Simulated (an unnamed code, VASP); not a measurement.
# SiC (Moissanite 3C): VASP beside the unnamed code

Aim: how closely do two programs agree when they are given the same cell, functional and k mesh? The cell is taken from a series of runs on this material, whose earlier steps may have relaxed, scaled, displaced or heated it; both programs get it as it stands.

Calculated with the unnamed code; plane waves, with VASP 6.6.1 beside it; PBE.

**1. Set-up**

The structure is cubic, space group F-43m (No. 216). The conventional cell has a = 4.335 Å, b = 4.335 Å, c = 4.335 Å, α = 90.00°, β = 90.00°, γ = 90.00°. Nearest to Si lie 4 C at 1.88 Å. C has 4 Si at 1.88 Å nearest. Farther neighbours are not listed.

Coordinates:

```xyz
2
Lattice="0.0000 2.1677 2.1677 2.1677 0.0000 2.1677 2.1677 2.1677 0.0000" Properties=species:S:1:pos:R:3 pbc="T T T"
Si    0.0000    0.0000    0.0000
C     1.0839    1.0839    1.0839
```

**2. VASP: single point, PBE, pair 1**

A single point takes one fixed geometry, so differences don't come from the geometry; what else differs is listed under the comparison.

Lines of VASP's logs that name or quote its potential files are left out.

File INCAR:

```
SYSTEM = SiC
PREC = Accurate
ENCUT = 600
EDIFF = 1E-06
NELM = 120
ISMEAR = 0
SIGMA = 0.01
LREAL = .FALSE.
ALGO = Normal
GGA = PE
NBANDS = 10
LORBIT = 11
LWAVE = .FALSE.
LCHARG = .FALSE.
ISIF = 2
LASPH = .TRUE.
GGA_COMPAT = .FALSE.
EFERMI = MIDGAP
```

File POSCAR:

```
SiC
1.0
    0.0000000000      2.1677462031      2.1677462031
    2.1677462031      0.0000000000      2.1677462031
    2.1677462031      2.1677462031      0.0000000000
Si C
1 1
Direct
    0.0000000000      0.0000000000      0.0000000000
    0.2500000000      0.2500000000      0.2500000000
```

File KPOINTS:

```
Automatic mesh
0
Gamma
12 12 12
0 0 0
```

The projector-augmented-wave data sets are Si and C (PBE family, release 64).

Launch:

```
$ mpirun -np 1 vasp_std
```

Numbers of over 12 decimals in the logs are rounded to 6 here.

The log of the run:

```text
[banner, memory and clock lines left out]
running    1 mpi-ranks, on    1 nodes
 distrk:  each k-point on    1 cores,    1 groups
 distr:  one band on    1 cores,    1 groups

 POSCAR found type information on POSCAR SiC
 POSCAR found :  2 types and       2 ions
 LDA part: xc-table for (Slater+PW92), standard interpolation
 POSCAR, INCAR and KPOINTS ok, starting setup
 FFT: planning ... GRIDC
 FFT: planning ... GRID_SOFT
 FFT: planning ... GRID
 WAVECAR not read
 entering main loop
       N       E                     dE             d eps       ncg     rms          rms(c)
DAV:   1     0.523312693395E+01    0.52331E+01   -0.43153E+03  1480   0.762E+02
DAV:   2    -0.162471396325E+02   -0.21480E+02   -0.20757E+02  1900   0.118E+02
DAV:   3    -0.169442582350E+02   -0.69712E+00   -0.69573E+00  1712   0.187E+01
DAV:   4    -0.169471582057E+02   -0.29000E-02   -0.28997E-02  1670   0.146E+00
DAV:   5    -0.169471709909E+02   -0.12785E-04   -0.12785E-04  1642   0.919E-02    0.897E+00
DAV:   6    -0.151124291180E+02    0.18347E+01   -0.67709E+00  1504   0.127E+01    0.397E+00
DAV:   7    -0.150568812321E+02    0.55548E-01   -0.39374E-01  1722   0.387E+00    0.180E+00
DAV:   8    -0.150490413152E+02    0.78399E-02   -0.20858E-02  1488   0.104E+00    0.163E-01
DAV:   9    -0.150491799036E+02   -0.13859E-03   -0.14429E-03  1878   0.234E-01    0.112E-01
DAV:  10    -0.150492837484E+02   -0.10384E-03   -0.20184E-04  1590   0.959E-02    0.243E-02
DAV:  11    -0.150492858074E+02   -0.20590E-05   -0.35741E-05  1634   0.339E-02    0.586E-03
DAV:  12    -0.150492861843E+02   -0.37687E-06   -0.13823E-06   894   0.819E-03
   1 F= -.15049286E+02 E0= -.15049286E+02  d E =0.000000E+00
```

From OUTCAR (step 2):

```text
ion  position               nearest neighbor table
   1  0.000  0.000  0.000-   2 1.88   2 1.88   2 1.88   2 1.88
   2  0.250  0.250  0.250-   1 1.88   1 1.88   1 1.88   1 1.88

  LATTYP: Found a face centered cubic cell.
 ALAT       =     4.3354924062

 Subroutine GETGRP returns: Found 24 space group operations
 (whereof 24 operations were pure point group operations)

The static configuration has the point symmetry T_d .

 Found     72 irreducible k-points:

   k-points           NKPTS =     72   k-points in BZ     NKDIM =     72   number of bands    NBANDS=     10

   dimension x,y,z NGX =    24 NGY =   24 NGZ =   24
   dimension x,y,z NGXF=    48 NGYF=   48 NGZF=   48

   ENCUT  =  600.0 eV  44.10 Ry    6.64 a.u.   6.12  6.12  6.12*2*pi/ulx,y,z

   NELECT =       8.0000    total number of electrons

 k-points in reciprocal lattice and weights: Automatic mesh
   0.00000000  0.00000000  0.00000000       0.001
   0.08333333  0.00000000  0.00000000       0.005
   0.16666667  0.00000000  0.00000000       0.005
   0.25000000  0.00000000  0.00000000       0.005
   0.33333333  0.00000000  0.00000000       0.005
   0.41666667  0.00000000  0.00000000       0.005
   0.50000000  0.00000000  0.00000000       0.002
   0.08333333  0.08333333  0.00000000       0.003
   0.16666667  0.08333333  0.00000000       0.014
[...]
-0.33333333  0.50000000  0.16666667       0.007
  -0.25000000  0.50000000  0.25000000       0.003

 average (electrostatic) potential at core
       1 -80.1586       2 -44.5647

 E-fermi :   8.9528

 k-point     1 :       0.0000    0.0000    0.0000
  band No.  band energies     occupation
      1      -7.2441      2.00000
      2       8.2814      2.00000
      3       8.2814      2.00000
      4       8.2814      2.00000
      5      14.6974      0.00000
      6      15.6985      0.00000
      7      15.6985      0.00000
      8      15.6985      0.00000
      9      22.8803      0.00000
    ...

 k-point     2 :       0.0833    0.0000    0.0000
  band No.  band energies     occupation
      1      -7.1067      2.00000
      2       7.5538      2.00000
      3       8.1862      2.00000
      4       8.1862      2.00000
      5      14.9208      0.00000
      6      15.8661      0.00000
      7      15.8760      0.00000
      8      15.8760      0.00000
      9      22.1257      0.00000
    ...

 k-point     3 :       0.1667    0.0000    0.0000
  band No.  band energies     occupation
      1      -6.6982      2.00000
      2       5.9010      2.00000
      3       7.9507      2.00000
      4       7.9507      2.00000
      5      14.7664      0.00000
      6      16.2184      0.00000
      7      16.2184      0.00000
      8      16.7809      0.00000
      9      21.3288      0.00000
    ...

  Total        0.8482792      0.8482792      0.8482792      0.0000000      0.0000000      0.0000000
  in kB       66.7104873     66.7104873     66.7104873      0.0000000      0.0000000      0.0000000
  external PRESSURE =      66.7104873 kB  Pullay stress =       0.0000000 kB

  energy-cutoff  :      600.00
  volume of cell :       20.37
      direct lattice vectors                 reciprocal lattice vectors
     0.000000000  2.167746203  2.167746203    -0.230654308  0.230654308  0.230654308
     2.167746203  0.000000000  2.167746203     0.230654308 -0.230654308  0.230654308
     2.167746203  2.167746203  0.000000000     0.230654308  0.230654308 -0.230654308

 POSITION                                       TOTAL-FORCE (eV/Angst)
 -----------------------------------------------------------------------------------
      0.00000      0.00000      0.00000         0.000000      0.000000      0.000000
      1.08387      1.08387      1.08387        -0.000000     -0.000000     -0.000000
 -----------------------------------------------------------------------------------
    total drift:                                0.000000      0.000000      0.000000

  FREE ENERGIE OF THE ION-ELECTRON SYSTEM (eV)
  ---------------------------------------------------
  free  energy   TOTEN  =       -15.0492861843 eV

  energy  without entropy=      -15.0492861843  energy(sigma->0) =      -15.04928618

 total charge
# of ion       s       p       d       tot
------------------------------------------
    1        0.709   0.984   0.000   1.692
    2        0.838   1.725   0.000   2.562
--------------------------------------------------
tot          1.547   2.708   0.000   4.255

[... 3 further parts left out ...]
```

The run ends at a pressure of 6.67 GPa.

**3. The unnamed code: single point, PBE, pair 1**

The unnamed code runs on its default PAW (the set named soft_2) files.

The same cell, functional and mesh now go to the unnamed code, which takes its cutoff from its data sets.

File input.yaml:

```yaml
crystal:
  lattice:
    - [0.0, 2.1677462031, 2.1677462031]
    - [2.1677462031, 0.0, 2.1677462031]
    - [2.1677462031, 2.1677462031, 0.0]
  atoms:
    - { symbol: Si, position: [0.0, 0.0, 0.0] }
    - { symbol: C, position: [0.25, 0.25, 0.25] }
kpoints:
  mp_grid: { grid: [12, 12, 12] }
hamiltonian:
  xc: pbe
scf:
  occupations: { method: fixed }
output:
  forces: true
  stress: true
  eigenvalues: true
```

Launch:

```
$ dft run input.yaml --threads 2 --pin off --max-ram 5120MiB --backend cpu --events-out ev --progress --plain --runs-dir out
```

The log of the run:

```text
Engine: dft, aarch64-unknown-linux-gnu
Pseudopotentials: kind: paw
Pseudopotential: Si, paw, valence charge 4, recommended cutoff 420 eV (normal), Si.paw
Pseudopotential: C, paw, valence charge 4, recommended cutoff 420 eV (normal), C.paw
Functional definition: PBE
  parameter kappa = 0.804
  parameter beta = 0.066725
  exchange = pbe_x(kappa = kappa, mu = beta*pi^2/3)
  correlation = pbe_c(beta = beta)
Crystal: 2 atoms, lattice volume = 20.373 Å³
Basis set: ecut = 420 eV, 411 PW (Γ), exchange–correlation on 48×48×48 points (8 copies of the dense FFT grid, shifted against one another)
Bands: 8, of which v1, the nominal top of the filled ones, is band 4 counted from 1 (3 counted from 0)
Symmetry: 24 space group operations
Space group: F-43m (ITA 216), of the structure as read, at distance tolerance 2.7e-5 Å
k-points: 72 of 1728 (time reversal used)
Non-local potential: Si, projectors of the file, l = 0: 2, l = 1: 2, l = 2: 2
Non-local potential: C, projectors of the file, l = 0: 2, l = 1: 2, l = 2: 1
PAW form: soft (Blöchl's): semilocal exchange-correlation on the pseudo side does not see the compensation charge
PAW one-centre angular grid: Si, 110 points (default); XC on 64 Gauss nodes
PAW one-centre angular grid: C, 110 points (default); XC on 64 Gauss nodes
Initial density: superposition of atomic densities (neutral atoms: chi_scale 0, normalization atom), corrected by the library's trained network
Initial wavefunctions: pseudopotential atomic-orbital guess
Functional: x = pbe(κ = 0.804, μ = 0.219515), c = pbe(β = 0.066725)
SCF iter   1: F=—  HF=-887.147029 eV  |F-HF|=—  |Δ(HF+E_count)|=         —  Δρ=2.13e-3  dr2=9.01e-4  ethr=1.77e-3  ⟨swp⟩=4.8  Hψ=4058  notcnv=0  defer=112
preconditioner: auto → none  [insulator: Δε(μ)=1.324 eV  Ē_g=14.183 eV  n_scr=0 (ndim 8)  ℏωp=23.3 eV  f_vac=0.000  ε∞_Penn≈3.7]
SCF iter   2: F=—  HF=-887.147024 eV  |F-HF|=—  |Δ(HF+E_count)|=   4.92e-6  Δρ=7.91e-4  dr2=7.24e-5  ethr=1.13e-5  ⟨swp⟩=2.5  Hψ=1520  notcnv=0  defer=137
SCF iter   3: F=—  HF=-887.147044 eV  |F-HF|=—  |Δ(HF+E_count)|=   1.99e-5  Δρ=3.55e-4  dr2=6.13e-6  ethr=9.05e-7  ⟨swp⟩=2.7  Hψ=859  notcnv=0  defer=89
SCF iter   4: F=—  HF=-887.147069 eV  |F-HF|=—  |Δ(HF+E_count)|=   2.52e-5  Δρ=3.86e-5  dr2=2.41e-7  ethr=7.67e-8  ⟨swp⟩=2.1  Hψ=878  notcnv=0  defer=134
iter 5 did not close the SCF: its close was put off for the readings that it lacked (scf_convergence_deferred on its scf_iter line)
SCF iter   5: F=-887.147069 eV  HF=-887.147069 eV  |F-HF|=1.05e-9  |Δ(HF+E_count)|=   1.54e-7  Δρ=2.84e-6  dr2=9.77e-10  ethr=3.02e-9  ⟨swp⟩=2.1  Hψ=859  notcnv=0  defer=136
SCF iter   6: F=-887.147069 eV  HF=-887.147069 eV  |F-HF|=3.93e-11  |Δ(HF+E_count)|=   1.46e-9  Δρ=3.73e-7  dr2=1.47e-11  ethr=1.22e-11  ⟨swp⟩=4.1  Hψ=2974  notcnv=0
SCF 1 converged in 6 iterations: F = -887.147069 eV  dr2 = 1.47e-11
  greatest PAW one-centre occupation: 0.647 electrons in one spin orbital (limit 2), on the C atom at site 1 (counted from 0), in its partial waves of l = 0
SCF converged after 6 iterations
Free energy (F): -887.147069 eV
Harris-Foulkes:  -887.147069 eV  (|F-HF|=3.93e-11)
Internal energy: -887.147069 eV  (E = F + TS)
E sigma→0 (E₀):  -887.147069 eV
Fermi energy:    9.676042 eV
--- Per-component energies (eV) ---
  E_band       = 29.943492
  E_kinetic    = 136.571960
  E_local      = -103.463158  (includes V_loc(G=0)·N_el)
  E_nonlocal   = 52.050158
  E_hartree    = 31.904820
  E_xc         = -105.783172
  E_vxc        = -109.733966  (∫ρ·V_xc dr)
  E_paw        = -612.165463  (= ΣΔE_a)
  E_vpaw       = -9.291139  (= ΣTr[D̂ρ^β])
  E_aug_tail   = 0.000015  (compensation charges beyond the density's cutoff)
  E_ewald      = -286.262228
  E_smearing   = -0.000000  (= −TS)
  E_closure    = 0.000000  (closes the sum)
  Σ components = -887.147069   (vs F -887.147069, Δ=0.00e0)
--- Forces (eV/Å), atoms counted from 1 ---
  atom   1  Si     0.00000000    -0.00000000    -0.00000000
  atom   2  C     -0.00000000     0.00000000     0.00000000
  max |Σ_I F_I| component: 7.40e-17 eV/Å
--- Stress (GPa, compression-positive) ---
        6.875675      -0.000000      -0.000000
       -0.000000       6.875675       0.000000
       -0.000000       0.000000       6.875675
  P = ⅓ Tr σ = 6.8757 GPa (68.757 kbar)
--- Band table (eV; the first three rows and the last of 72) ---
  k-point 0: bands = ["-5.8503", "9.6760", "9.6760", "9.6760", "16.0712", "17.0945", "17.0945", "17.0945"]
  k-point 1: bands = ["-5.7127", "8.9486", "9.5811", "9.5811", "16.2992", "17.2585", "17.2718", "17.2718"]
  k-point 2: bands = ["-5.3042", "7.2952", "9.3457", "9.3457", "16.1526", "17.6134", "17.6134", "18.1656"]
  k-point 71: bands = ["-0.5191", "2.6316", "4.6184", "4.9317", "14.9060", "19.2408", "19.3014", "19.5179"]
```

Wall time 0.7 s (2 threads of Arm Neoverse V2, shared host).

The run ends at a pressure of 6.88 GPa.

**4. Side by side**

Known differences besides the potentials themselves: fixed occupations in the unnamed code, narrow Gaussian smearing in VASP; the cutoff is 420 eV in the unnamed code and 600 eV in VASP. Total energies have different zeros and are not compared.

Compared:

```
              quantity  unnamed  VASP  difference
        pressure (GPa)    6.88   6.67       +0.20
gap on the k mesh (eV)   1.345  1.343      +0.003
```

A gap on the mesh is an upper bound, since the band edges may lie between its points.

**5. VASP: single point, PBE, pair 2**

With cell and atoms fixed, the geometry can't cause a difference; cores, projectors, grids and the points listed under the comparison can. The cell compared in this pair holds 21.32 Å³, against 20.37 Å³ for the pair before.

INCAR is that of step 2.

File POSCAR:

```
SiC
1.0
    0.0000000000      2.2007626332      2.2007626332
    2.2007626332      0.0000000000      2.2007626332
    2.2007626332      2.2007626332      0.0000000000
Si C
1 1
Direct
    0.0000000000      0.0000000000      0.0000000000
    0.2500000000      0.2500000000      0.2500000000
```

KPOINTS is that of step 2.

Launch:

```
$ mpirun -np 1 vasp_std
```

The log of the run:

```text
[... set-up lines as in an earlier step ...]
 entering main loop
       N       E                     dE             d eps       ncg     rms          rms(c)
DAV:   1     0.468014361527E+01    0.46801E+01   -0.43700E+03  1512   0.761E+02
DAV:   2    -0.161465090533E+02   -0.20827E+02   -0.19537E+02  1842   0.117E+02
DAV:   3    -0.168287902877E+02   -0.68228E+00   -0.68070E+00  1722   0.182E+01
DAV:   4    -0.168319489181E+02   -0.31586E-02   -0.31584E-02  1656   0.150E+00
[...]
DAV:  10    -0.150592051878E+02   -0.11245E-03   -0.22478E-04  1592   0.990E-02    0.246E-02
DAV:  11    -0.150592075559E+02   -0.23681E-05   -0.41909E-05  1638   0.356E-02    0.597E-03
DAV:  12    -0.150592079780E+02   -0.42212E-06   -0.16278E-06   958   0.878E-03
   1 F= -.15059208E+02 E0= -.15059208E+02  d E =0.000000E+00
```

OUTCAR, selected parts (step 5):

```text
  Total       -0.4321018     -0.4321018     -0.4321018      0.0000000      0.0000000      0.0000000
  in kB      -32.4748392    -32.4748392    -32.4748392      0.0000000      0.0000000      0.0000000
  external PRESSURE =     -32.4748392 kB  Pullay stress =       0.0000000 kB

 POSITION                                       TOTAL-FORCE (eV/Angst)
 -----------------------------------------------------------------------------------
      0.00000      0.00000      0.00000        -0.000000      0.000000      0.000000
      1.10038      1.10038      1.10038         0.000000     -0.000000     -0.000000
 -----------------------------------------------------------------------------------
    total drift:                               -0.000000     -0.000000     -0.000000

  FREE ENERGIE OF THE ION-ELECTRON SYSTEM (eV)
  ---------------------------------------------------
  free  energy   TOTEN  =       -15.0592079780 eV

  energy  without entropy=      -15.0592079780  energy(sigma->0) =      -15.05920798

[... 1 part as in an earlier step ...]

[... 2 further parts left out ...]
[key lines of the parts left out:]
E-fermi :   8.4672
```

The run ends at a pressure of -3.25 GPa.

(Part 1 of 2 ends here.)

[Lines on the potential files, build, host, timing and source positions are cut from VASP's logs without a mark.]

[Logs are printed without paths, hosts, clocks, repeated set-up lines and the standing remarks that a program may print on its own settings, such as how far it seeks lower states.]

[Hosts, paths, dates, database ids (printed as entryN), source tags and the programs' standing remarks are cut or masked in the printed files.]

[VASP runs that did not converge can be left out without a line of their own.]
